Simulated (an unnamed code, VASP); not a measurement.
# TiH8N2F6: VASP beside the unnamed code

Aim: how closely do two programs agree when they are given the same cell, functional and k mesh? The cell is taken from a series of runs on this material, whose earlier steps may have relaxed, scaled, displaced or heated it; both programs get it as it stands.

Calculated with the unnamed code; plane waves, with VASP 6.6.1 beside it; PBEsol.

## 1. Starting point

It takes space group C2/m (No. 12, monoclinic). The conventional cell has a = 9.932 Å, b = 5.740 Å, c = 4.760 Å, α = 90.00°, β = 90.44°, γ = 90.00°. Nearest to Ti lie 6 F at 1.88 Å. F has 1 Ti at 1.88 Å nearest. Nearest to F lie 1 Ti at 1.88 Å. N has 4 H at 1.03 to 1.04 Å nearest. H has 1 N at 1.03 Å nearest. H has 1 N at 1.03 Å nearest. Farther neighbours and most contacts between anions are not listed.

## 2. The unnamed code: single point, PBEsol

The unnamed code runs on its default PAW (the set named soft_2) files.

With cell and atoms fixed, the geometry can't cause a difference; cores, projectors, grids and the points listed under the comparison can.

File input.yaml:

```yaml
crystal:
  lattice:
    - [4.9658253014, -2.8699339396, 0.0]
    - [4.9658253014, 2.8699339396, 0.0]
    - [-0.0364458181, 0.0, 4.7593856177]
  atoms:
    - { symbol: Ti, position: [0.0, 0.0, 0.0] }
    - { symbol: F, position: [0.1566973512, 0.688075237, 0.2229839466] }
    - { symbol: F, position: [0.1567096626, 0.1567096626, 0.2242526151] }
    - { symbol: F, position: [0.688075237, 0.1566973512, 0.2229839466] }
    - { symbol: F, position: [0.8433026488, 0.311924763, 0.7770160534] }
    - { symbol: F, position: [0.8432903374, 0.8432903374, 0.7757473849] }
    - { symbol: F, position: [0.311924763, 0.8433026488, 0.7770160534] }
    - { symbol: "N", position: [0.3321671588, 0.3321671588, 0.7625745352] }
    - { symbol: "N", position: [0.6678328412, 0.6678328412, 0.2374254648] }
    - { symbol: H, position: [0.5701518786, 0.5701518786, 0.309326338] }
    - { symbol: H, position: [0.8662010314, 0.570511245, 0.3021536485] }
    - { symbol: H, position: [0.570511245, 0.8662010314, 0.3021536485] }
    - { symbol: H, position: [0.4298481214, 0.4298481214, 0.690673662] }
    - { symbol: H, position: [0.1337989686, 0.429488755, 0.6978463515] }
    - { symbol: H, position: [0.429488755, 0.1337989686, 0.6978463515] }
    - { symbol: H, position: [0.3354236438, 0.3354236438, 0.9806157738] }
    - { symbol: H, position: [0.6645763562, 0.6645763562, 0.0193842262] }
kpoints:
  mp_grid: { grid: [4, 4, 4] }
scf:
  occupations: { method: fixed }
hamiltonian:
  xc: pbesol
  pseudopotentials: { kind: paw, frozen_core: stored }
output:
  forces: false
  stress: false
  efg:
    quadrupole_moments_barn: { Ti: 0.302, "N": 0.02044, H: 0.00285783 }
```

Run with:

```bash
$ dft run input.yaml --threads 4 --pin off --max-ram 16384MiB --backend cpu --events-out ev --progress --plain --runs-dir out
```

Numbers of over 12 decimals in the logs are rounded to 6 here.

Output:

```text
Warning: <dir> the record states the generating functional pbe (its physics header spells it `PBE`), which answers neither for hamiltonian.xc's functional nor for the pbesol family's, and the run keeps its frozen core as the file was made (hamiltonian.pseudopotentials.frozen_core says where one is remade) — results may be inconsistent (PPs are generated against a specific XC)
Warning: <dir> the record states the generating functional pbe (its physics header spells it `PBE`), which answers neither for hamiltonian.xc's functional nor for the pbesol family's, and the run keeps its frozen core as the file was made (hamiltonian.pseudopotentials.frozen_core says where one is remade) — results may be inconsistent (PPs are generated against a specific XC)
Warning: <dir> the record states the generating functional pbe (its physics header spells it `PBE`), which answers neither for hamiltonian.xc's functional nor for the pbesol family's, and the run keeps its frozen core as the file was made (hamiltonian.pseudopotentials.frozen_core says where one is remade) — results may be inconsistent (PPs are generated against a specific XC)
Engine: dft, aarch64-unknown-linux-gnu
Pseudopotentials: kind: paw
Pseudopotential: Ti, paw, valence charge 12, recommended cutoff 420 eV (normal), Ti.paw
Pseudopotential: F, paw, valence charge 7, recommended cutoff 420 eV (normal), F.paw
Pseudopotential: N, paw, valence charge 5, recommended cutoff 420 eV (normal), N.paw
Pseudopotential: H, paw, valence charge 1, recommended cutoff 420 eV (normal), H.paw
Functional definition: PBEsol
  exchange = pbesol_x
  correlation = pbesol_c
Crystal: 17 atoms, lattice volume = 135.658 Å³
Basis set: ecut = 420 eV, 2667 PW (Γ)
Bands: 53, of which v1, the nominal top of the filled ones, is band 36 counted from 1 (35 counted from 0)
Symmetry: 4 space group operations
Space group: C2/m (ITA 12), of the structure as read, at distance tolerance 5.1e-5 Å
k-points: 24 of 64
Non-local potential: Ti, projectors of the file, l = 0: 3, l = 1: 2, l = 2: 3, l = 3: 1
Non-local potential: F, projectors of the file, l = 0: 2, l = 1: 2, l = 2: 1
Non-local potential: N, projectors of the file, l = 0: 2, l = 1: 2, l = 2: 1
Non-local potential: H, projectors of the file, l = 0: 2, l = 1: 1
PAW form: soft (Blöchl's): semilocal exchange-correlation on the pseudo side does not see the compensation charge
PAW frozen core: Ti, as the file was generated: the input asks for it (`frozen_core: stored`)
PAW frozen core: F, as the file was generated: the input asks for it (`frozen_core: stored`)
PAW frozen core: N, as the file was generated: the input asks for it (`frozen_core: stored`)
PAW one-centre angular grid: Ti, 590 points (default); XC on 64 Gauss nodes
PAW one-centre angular grid: F, 110 points (default); XC on 64 Gauss nodes
PAW one-centre angular grid: N, 110 points (default); XC on 64 Gauss nodes
PAW one-centre angular grid: H, 110 points (default); XC on 64 Gauss nodes
Initial density: superposition of atomic densities (neutral atoms: chi_scale 0, normalization atom), corrected by the library's trained network
Initial wavefunctions: pseudopotential atomic-orbital guess
Functional: x = pbesol(κ = 0.804, μ = 0.123457), c = pbesol(β = 0.046)
SCF iter   1: F=—  HF=-8170.774688 eV  |F-HF|=—  |Δ(HF+E_count)|=         —  Δρ=1.33e-2  dr2=1.51e-1  ethr=1.77e-3  ⟨swp⟩=4.0  Hψ=4535  notcnv=0  defer=328
preconditioner: auto → Resta (q_TF=auto, 2.455 Å⁻¹)  ε∞=3.4  [insulator: Δε(μ)=4.884 eV  Ē_g=16.615 eV  n_scr=26 (ndim 8)  ℏωp=25.5 eV  f_vac=0.055  ε∞_Penn≈3.4]
SCF iter   2: F=—  HF=-8170.734385 eV  |F-HF|=—  |Δ(HF+E_count)|=   4.03e-2  Δρ=4.42e-3  dr2=2.49e-2  ethr=2.09e-4  ⟨swp⟩=2.0  Hψ=1990  notcnv=0  defer=338
SCF iter   3: F=—  HF=-8170.730376 eV  |F-HF|=—  |Δ(HF+E_count)|=   4.01e-3  Δρ=1.90e-3  dr2=4.15e-3  ethr=3.45e-5  ⟨swp⟩=3.0  Hψ=1548  notcnv=0  defer=160
automatic band count: iteration 3 solves 45 bands in place of 53: the levels show a gap, and the empty bands left out lie too high to hold charge; the band table lists the bands solved (type scf.n_extra_bands for more)
SCF iter   4: F=—  HF=-8170.730231 eV  |F-HF|=—  |Δ(HF+E_count)|=   1.45e-4  Δρ=8.57e-4  dr2=9.44e-4  ethr=5.77e-6  ⟨swp⟩=2.4  Hψ=1487  notcnv=0  defer=164
SCF iter   5: F=—  HF=-8170.730385 eV  |F-HF|=—  |Δ(HF+E_count)|=   1.54e-4  Δρ=1.82e-4  dr2=5.71e-5  ethr=1.31e-6  ⟨swp⟩=2.0  Hψ=1487  notcnv=0  defer=168
SCF iter   6: F=—  HF=-8170.730407 eV  |F-HF|=—  |Δ(HF+E_count)|=   2.16e-5  Δρ=6.00e-5  dr2=4.88e-6  ethr=7.94e-8  ⟨swp⟩=2.1  Hψ=1645  notcnv=0  defer=78
SCF iter   7: F=—  HF=-8170.730408 eV  |F-HF|=—  |Δ(HF+E_count)|=   1.13e-6  Δρ=2.13e-5  dr2=5.09e-7  ethr=6.78e-9  ⟨swp⟩=2.0  Hψ=1623  notcnv=0  defer=79
SCF iter   8: F=-8170.730408 eV  HF=-8170.730408 eV  |F-HF|=1.67e-8  |Δ(HF+E_count)|=   8.53e-8  Δρ=8.61e-6  dr2=7.80e-8  ethr=1.39e-10  ⟨swp⟩=3.0  Hψ=2628  notcnv=0
SCF 1 converged in 8 iterations: F = -8170.730408 eV  dr2 = 7.80e-8
  greatest PAW one-centre occupation: 0.999 electrons in one spin orbital (limit 2), on the Ti atom at site 0 (counted from 0), in its partial waves of l = 0
SCF converged after 8 iterations
Free energy (F): -8170.730408 eV
Harris-Foulkes:  -8170.730408 eV  (|F-HF|=1.67e-8)
Internal energy: -8170.730408 eV  (E = F + TS)
E sigma→0 (E₀):  -8170.730408 eV
Fermi energy:    0.249887 eV
--- Per-component energies (eV) ---
  E_band       = -678.970258
  E_kinetic    = 1878.187744
  E_local      = -6092.904077  (includes V_loc(G=0)·N_el)
  E_nonlocal   = 544.062401
  E_hartree    = 2283.254728
  E_xc         = -755.453811
  E_vxc        = -970.115870  (∫ρ·V_xc dr)
  E_paw        = -2431.226438  (= ΣΔE_a)
  E_vpaw       = -604.708184  (= ΣTr[D̂ρ^β])
  E_aug_tail   = 0.002705  (compensation charges beyond the density's cutoff)
  E_ewald      = -3596.653661
  E_smearing   = -0.000000  (= −TS)
  E_closure    = 0.000000  (closes the sum)
  Σ components = -8170.730408   (vs F -8170.730408, Δ=0.00e0)
--- PAW observables at the nuclei: V_zz in 10²¹ V/m², potentials from the cell's mean, atoms counted from 1 ---
  atom   1  Ti V_zz =    +0.829251   η = 0.1039   by run symmetry: allowed   C_q = +6.0555 MHz
            electrostatic potential = -2519.595503 V   contact ρ = none
  atom   2  F  V_zz =    +4.518217   η = 0.3009   by run symmetry: allowed
            electrostatic potential = -733.938267 V   contact ρ = none
  atom   3  F  V_zz =    +4.479702   η = 0.3067   by run symmetry: allowed
            electrostatic potential = -733.942535 V   contact ρ = none
  atom   4  F  V_zz =    +4.518217   η = 0.3009   by run symmetry: allowed
            electrostatic potential = -733.938267 V   contact ρ = none
  atom   5  F  V_zz =    +4.518217   η = 0.3009   by run symmetry: allowed
            electrostatic potential = -733.938267 V   contact ρ = none
  atom   6  F  V_zz =    +4.479702   η = 0.3067   by run symmetry: allowed
            electrostatic potential = -733.942535 V   contact ρ = none
  atom   7  F  V_zz =    +4.518217   η = 0.3009   by run symmetry: allowed
            electrostatic potential = -733.938267 V   contact ρ = none
  atom   8  N  V_zz =    -0.469366   η = 0.1081   by run symmetry: allowed   C_q = -0.2320 MHz
            electrostatic potential = -507.227828 V   contact ρ = none
  atom   9  N  V_zz =    -0.469366   η = 0.1081   by run symmetry: allowed   C_q = -0.2320 MHz
            electrostatic potential = -507.227828 V   contact ρ = none
  atom  10  H  V_zz =    +3.148357   η = 0.0188   by run symmetry: allowed   C_q = +0.2176 MHz
            electrostatic potential = -35.165673 V   contact ρ = none
  atom  11  H  V_zz =    +3.121049   η = 0.0226   by run symmetry: allowed   C_q = +0.2157 MHz
            electrostatic potential = -35.170235 V   contact ρ = none
  atom  12  H  V_zz =    +3.121049   η = 0.0226   by run symmetry: allowed   C_q = +0.2157 MHz
            electrostatic potential = -35.170235 V   contact ρ = none
  atom  13  H  V_zz =    +3.148357   η = 0.0188   by run symmetry: allowed   C_q = +0.2176 MHz
            electrostatic potential = -35.165673 V   contact ρ = none
  atom  14  H  V_zz =    +3.121049   η = 0.0226   by run symmetry: allowed   C_q = +0.2157 MHz
            electrostatic potential = -35.170235 V   contact ρ = none
  atom  15  H  V_zz =    +3.121049   η = 0.0226   by run symmetry: allowed   C_q = +0.2157 MHz
            electrostatic potential = -35.170235 V   contact ρ = none
  atom  16  H  V_zz =    +2.904325   η = 0.0034   by run symmetry: allowed   C_q = +0.2007 MHz
            electrostatic potential = -35.191848 V   contact ρ = none
  atom  17  H  V_zz =    +2.904325   η = 0.0034   by run symmetry: allowed   C_q = +0.2007 MHz
            electrostatic potential = -35.191848 V   contact ρ = none
```

It took 3 s on 4 threads of Arm Neoverse V1, shared host; peak memory 0.53 GiB.

In the SCF lines HF is the Harris–Foulkes energy and dr2 the Hartree energy of the density residual, in eV; the loop may stop once dr2 is under the threshold and the program's other checks hold. Hψ counts applications of the Hamiltonian.

(Part 1 of 2 ends here.)

[Lines on the potential files, build, host, timing and source positions are cut from VASP's logs without a mark.]

[Logs are printed without paths, hosts, clocks, repeated set-up lines and the standing remarks that a program may print on its own settings, such as how far it seeks lower states.]

[Hosts, paths, dates, database ids (printed as entryN), source tags and the programs' standing remarks are cut or masked in the printed files.]

[VASP runs that did not converge can be left out without a line of their own.]
